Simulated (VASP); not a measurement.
# ZrPbO3 (P4/mmm) in VASP: notebook, part 2 of 2

VASP 6.6.1. The steps go on from the part before.

## (4) Single point, r2SCAN (strain -0.015 along x and y, +0.030 along z)

POSCAR reads:

```
ZrPbO3
1.0
    4.1457990050      0.0000000000      0.0000000000
    0.0000000000      4.1457990050      0.0000000000
    0.0000000000      0.0000000000      4.3352009900
Zr Pb O
1 1 3
Direct
    0.0000000000      0.0000000000      0.0000000000
    0.5000000000      0.5000000000      0.5000000000
    0.5000000000      0.0000000000      0.0000000000
    0.0000000000      0.0000000000      0.5000000000
    0.0000000000      0.5000000000      0.0000000000
```

INCAR.step1 reads:

```
SYSTEM = ZrPbO3
ALGO = Normal
EDIFF = 1E-4
ENCUT = 520
GGA = PE
ISMEAR = 0
LASPH = .TRUE.
LCHARG = .FALSE.
LREAL = .FALSE.
LWAVE = .TRUE.
NBANDS = 30
NELM = 60
PREC = Accurate
SIGMA = 0.05
```

INCAR.step2 reads:

```
SYSTEM = ZrPbO3
ALGO = Normal
EDIFF = 1E-7
ENCUT = 520
ISIF = 2
ISMEAR = 0
ISTART = 1
LASPH = .TRUE.
LCHARG = .TRUE.
LELF = .TRUE.
LMIXTAU = .TRUE.
LREAL = .FALSE.
LVHAR = .TRUE.
LWAVE = .FALSE.
METAGGA = R2SCAN
NBANDS = 30
NELM = 60
PREC = Accurate
SIGMA = 0.05
```

KPOINTS reads:

```
k-points
0
G
  6 6 6
  0 0 0
```

Potentials or basis: VASP PAW PBE potentials, release 64 (Zr_sv, Pb_d, O).

Started as:

```bash
$ cat potpaw_PBE.64/Zr_sv/POTCAR potpaw_PBE.64/Pb_d/POTCAR potpaw_PBE.64/O/POTCAR > POTCAR
$ cp INCAR.step1 INCAR
$ mpirun -np 1 vasp_std > vasp.out
$ cp INCAR.step2 INCAR
$ mpirun -np 1 vasp_std > vasp.out
```

OUTCAR:

```text
SYSTEM = ZrPbO3
   EDIFF = 1E-7
   ENCUT = 520
   ISIF = 2
   ISMEAR = 0
   ISTART = 1
   LASPH = .TRUE.
   LREAL = .FALSE.
   METAGGA = R2SCAN
   NELM = 60
   PREC = Accurate

 ion  position               nearest neighbor table
   1  0.000  0.000  0.000-   3 2.07   5 2.07   5 2.07   3 2.07   4 2.17   4 2.17   2 3.65   2 3.65
                             2 3.65   2 3.65   2 3.65   2 3.65   2 3.65   2 3.65
   2  0.500  0.500  0.500-   4 2.93   4 2.93   4 2.93   4 2.93   5 3.00   3 3.00   3 3.00   3 3.00
[... 995 lines left out ...]
 [... further k-points ...]
[... 5 lines left out ...]
  --------------------------------------------------------------------------------------
  -------------------------------------------------------------------------------------
  Total       -0.9516899     -0.9516899     -4.7970565      0.0000000      0.0000000      0.0000000
  in kB      -20.4635191    -20.4635191   -103.1477342      0.0000000      0.0000000      0.0000000
  external PRESSURE =     -48.0249241 kB  Pullay stress =       0.0000000 kB

 VOLUME and BASIS-vectors are now :
 -----------------------------------------------------------------------------
  energy-cutoff  :      520.00
  volume of cell :       74.51
      direct lattice vectors                 reciprocal lattice vectors
     4.145799005  0.000000000  0.000000000     0.241208027  0.000000000  0.000000000
     0.000000000  4.145799005  0.000000000     0.000000000  0.241208027  0.000000000
     0.000000000  0.000000000  4.335200990     0.000000000  0.000000000  0.230669813

 POSITION                                       TOTAL-FORCE (eV/Angst)
 -----------------------------------------------------------------------------------
      0.00000      0.00000      0.00000         0.000000      0.000000      0.000000
      2.07290      2.07290      2.16760         0.000000      0.000000      0.000000
      2.07290      0.00000      0.00000         0.000000      0.000000      0.000000
      0.00000      0.00000      2.16760         0.000000      0.000000      0.000000
      0.00000      2.07290      0.00000         0.000000      0.000000      0.000000
 -----------------------------------------------------------------------------------
    total drift:                                0.000000      0.000000     -0.000000

  FREE ENERGIE OF THE ION-ELECTRON SYSTEM (eV)
  ---------------------------------------------------
  free  energy   TOTEN  =      -110.2642981387 eV

  energy  without entropy=     -110.2642981387  energy(sigma->0) =     -110.26429814
```

OSZICAR.step1:

```text
N       E                     dE             d eps       ncg     rms          rms(c)
DAV:   1     0.523738509689E+03    0.52374E+03   -0.22942E+04  2408   0.167E+03
DAV:   2     0.116648874280E+02   -0.51207E+03   -0.47975E+03  2662   0.465E+02
DAV:   3    -0.445859131934E+02   -0.56251E+02   -0.54886E+02  2958   0.161E+02
DAV:   4    -0.477311819344E+02   -0.31453E+01   -0.31373E+01  3902   0.346E+01
DAV:   5    -0.478332737988E+02   -0.10209E+00   -0.10203E+00  3306   0.494E+00    0.282E+01
DAV:   6    -0.394252811126E+02    0.84080E+01   -0.41362E+01  3096   0.407E+01    0.104E+01
DAV:   7    -0.392075790797E+02    0.21770E+00   -0.33728E+00  3140   0.112E+01    0.874E+00
DAV:   8    -0.391560089337E+02    0.51570E-01   -0.67352E-01  3364   0.798E+00    0.348E+00
DAV:   9    -0.391327562730E+02    0.23253E-01   -0.10609E-01  3160   0.236E+00    0.661E-01
DAV:  10    -0.391329791548E+02   -0.22288E-03   -0.10685E-02  3350   0.944E-01    0.480E-01
DAV:  11    -0.391334524422E+02   -0.47329E-03   -0.20337E-03  3210   0.402E-01    0.154E-01
DAV:  12    -0.391334005427E+02    0.51899E-04   -0.31910E-04  2758   0.198E-01
   1 F= -.39133401E+02 E0= -.39133401E+02  d E =-.176343E-18
```

Run time: 5.4 min. Hardware: 1 thread of Intel Xeon 8259CL, shared host; peak memory 0.25 GiB.

What came out:

```
Free energy            : -110.2643 eV
Pressure               : -4.8 GPa
Band gap on the k mesh : 2.57 eV (least direct gap 2.69 eV)
```

Stress tensor (GPa, compression positive):
```
 -2.05   0.00   0.00
  0.00  -2.05   0.00
  0.00   0.00 -10.31
```

Caveat: the cell differs from its parent crystal (strain -0.015 along x and y, +0.030 along z); the stress differs along the axes, from -10 to -2 GPa; the PAW data sets were made with another functional, which shifts forces and pressure a little; spin-orbit coupling is left out, which moves the levels of the heavy elements. A k mesh can miss the band edges.

## (5) Single point, r2SCAN (strain +0.015 along x and y, -0.030 along z)

Edit POSCAR of step 4 so:

```diff
@@ -2,5 +2,5 @@
 1.0
-    4.1457990050      0.0000000000      0.0000000000
-    0.0000000000      4.1457990050      0.0000000000
-    0.0000000000      0.0000000000      4.3352009900
+    4.2720669950      0.0000000000      0.0000000000
+    0.0000000000      4.2720669950      0.0000000000
+    0.0000000000      0.0000000000      4.0826650100
 Zr Pb O
```

INCAR.step1 reads:

```
ALGO = Normal ; EDIFF = 1E-4
ENCUT = 520 ; GGA = PE
ISMEAR = 0 ; LASPH = T
LCHARG = F ; LREAL = F
LWAVE = T ; NBANDS = 30
NELM = 80 ; PREC = Accurate
SIGMA = 0.05
```

INCAR.step2 reads:

```
ALGO = Normal ; EDIFF = 1E-6
ENCUT = 520 ; ISIF = 2
ISMEAR = 0 ; ISTART = 1
LASPH = T ; LCHARG = F
LMIXTAU = T ; LREAL = F
LWAVE = F ; METAGGA = R2SCAN
NBANDS = 30 ; NELM = 80
PREC = Accurate ; SIGMA = 0.05
```

KPOINTS reads:

```
k-points
0
Gamma
  6 6 6
```

Started as:

```bash
$ cat potpaw_PBE.64/Zr_sv/POTCAR potpaw_PBE.64/Pb_d/POTCAR potpaw_PBE.64/O/POTCAR > POTCAR
$ cp INCAR.step1 INCAR
$ mpirun -np 1 vasp_std > vasp.out
$ cp INCAR.step2 INCAR
$ mpirun -np 1 vasp_std > vasp.out
```

Run time: 6.3 min. Hardware: 1 thread of Intel Xeon 8259CL, shared host; peak memory 0.24 GiB.

It converged, with:

```yaml
Free_energy: -110.2556 eV
Pressure: -4.8 GPa
Band_gap_on_the_k_mesh: 2.51 eV (least direct gap 2.56 eV)
```

Stress tensor (GPa, compression positive):
```
-8.06  0.00  0.00
 0.00 -8.06  0.00
 0.00  0.00  1.82
```

Levels at points of the mesh, in eV from the valence-band top:
```
           k point  band 20  band 21  band 22  band 23  band 24  band 25
(0.00, 0.00, 0.00)    -0.57    -0.57    -0.44     4.01     4.12     4.12
(0.50, 0.00, 0.00)    -0.60    -0.46    -0.21     2.78     4.16     5.22
(0.50, 0.50, 0.00)    -1.38    -0.78    -0.10     4.52     4.52     4.91
(0.00, 0.00, 0.50)    -0.60    -0.60    -0.05     2.51     4.08     5.32
(0.50, 0.00, 0.50)    -1.87    -1.02     0.00     4.52     4.60     4.87
(0.50, 0.50, 0.50)    -0.12    -0.06    -0.06     5.81     5.91     5.91
```

Caveat: the cell differs from its parent crystal (strain +0.015 along x and y, -0.030 along z); the stress differs along the axes, from -8 to 2 GPa; the PAW data sets were made with another functional, which shifts forces and pressure a little; spin-orbit coupling is left out, which moves the levels of the heavy elements. A k mesh can miss the band edges.

## (6) Single point, r2SCAN (strain +0.000 along x and y, +0.015 along z)

Edit POSCAR of step 5 so:

```diff
@@ -2,5 +2,5 @@
 1.0
-    4.2720669950      0.0000000000      0.0000000000
-    0.0000000000      4.2720669950      0.0000000000
-    0.0000000000      0.0000000000      4.0826650100
+    4.2089330000      0.0000000000      0.0000000000
+    0.0000000000      4.2089330000      0.0000000000
+    0.0000000000      0.0000000000      4.2720669950
 Zr Pb O
```

INCAR.step1 reads:

```
ALGO = Normal ; EDIFF = 1E-4
ENCUT = 520 ; GGA = PE
ISMEAR = 0 ; LASPH = True
LCHARG = False ; LREAL = False
LWAVE = True ; NBANDS = 30
NELM = 80 ; PREC = Accurate
SIGMA = 0.05
```

INCAR.step2 reads:

```
ALGO = Normal ; EDIFF = 1E-6
ENCUT = 520 ; ISIF = 2
ISMEAR = 0 ; ISTART = 1
LASPH = True ; LCHARG = True
LELF = True ; LMIXTAU = True
LREAL = False ; LVHAR = True
LWAVE = False ; METAGGA = R2SCAN
NBANDS = 30 ; NELM = 80
PREC = Accurate ; SIGMA = 0.05
```

KPOINTS is that of step 5.

Potentials or basis: VASP PAW PBE potentials, release 64 (Zr_sv, Pb_d, O).

Started as:

```bash
$ cat potpaw_PBE.64/Zr_sv/POTCAR potpaw_PBE.64/Pb_d/POTCAR potpaw_PBE.64/O/POTCAR > POTCAR
$ cp INCAR.step1 INCAR
$ mpirun -np 1 vasp_std > vasp.out
$ cp INCAR.step2 INCAR
$ mpirun -np 1 vasp_std > vasp.out
```

It took 5.1 min on 1 thread of Intel Xeon 8259CL, shared host; peak memory 0.25 GiB.

Results (log left out):

```yaml
Free_energy: -110.2711 eV
Pressure: -7.5 GPa
Band_gap_on_the_k_mesh: 2.63 eV (least direct gap 2.79 eV)
```

Stress tensor (GPa, compression positive):
```
-6.56  0.00  0.00
 0.00 -6.56  0.00
 0.00  0.00 -9.24
```

Levels at points of the mesh, in eV from the valence-band top:
```csv
k point,band 18,band 19,band 20,band 21,band 22,band 23,band 24,band 25,band 26,band 27
"(0.00, 0.00, 0.00)",-0.96,-0.96,-0.57,-0.53,-0.53,4.02,4.02,4.06,6.45,6.56
"(0.50, 0.00, 0.00)",-1.55,-1.20,-0.58,-0.55,-0.17,2.63,4.08,5.23,5.30,6.68
"(0.50, 0.50, 0.00)",-2.00,-2.00,-1.79,-1.02,0.00,4.51,4.65,4.65,6.09,6.09
"(0.00, 0.00, 0.50)",-1.59,-1.21,-0.55,-0.55,-0.23,2.71,4.10,5.25,5.25,6.64
"(0.50, 0.00, 0.50)",-1.96,-1.86,-1.65,-0.96,-0.03,4.54,4.61,4.63,5.93,6.10
"(0.50, 0.50, 0.50)",-3.79,-3.53,-0.06,-0.06,-0.02,5.78,5.78,5.80,7.23,7.23
```

Caveat: the cell differs from its parent crystal (strain +0.000 along x and y, +0.015 along z); the cell stands under tension; the PAW data sets were made with another functional, which shifts forces and pressure a little; spin-orbit coupling is left out, which moves the levels of the heavy elements. A k mesh can miss the band edges.

## (7) The runs side by side

```tsv
cell	gap on the mesh (eV)	pressure (GPa)
a = 4.209, b = 4.209, c = 4.146 Å, 5 atoms	2.70	-3.0
a = 4.146, b = 4.146, c = 4.272 Å, 5 atoms	2.67	-2.8
a = 4.146, b = 4.146, c = 4.335 Å, 5 atoms	2.57	-4.8
a = 4.272, b = 4.272, c = 4.083 Å, 5 atoms	2.51	-4.8
a = 4.209, b = 4.209, c = 4.272 Å, 5 atoms	2.63	-7.5
```

Alike in all rows: task single point; level r2SCAN; potentials or basis VASP PAW PBE potentials, release 64 (Zr_sv, Pb_d, O); no spin polarisation; k mesh 6 × 6 × 6; cutoff (eV) 520; smearing gaussian 0.05 eV.

Caveats: the PAW data sets were made with another functional, which shifts forces and pressure a little; spin-orbit coupling is left out, which moves the levels of the heavy elements; the cell stands under tension (at least some runs); the stress differs along the axes, from -7 to -1 GPa (at least some runs); the stress differs along the axes, from -10 to -2 GPa (at least some runs); the stress differs along the axes, from -8 to 2 GPa (at least some runs).

Total energies depend on the potentials used, so only differences within one code and one set of settings carry meaning.
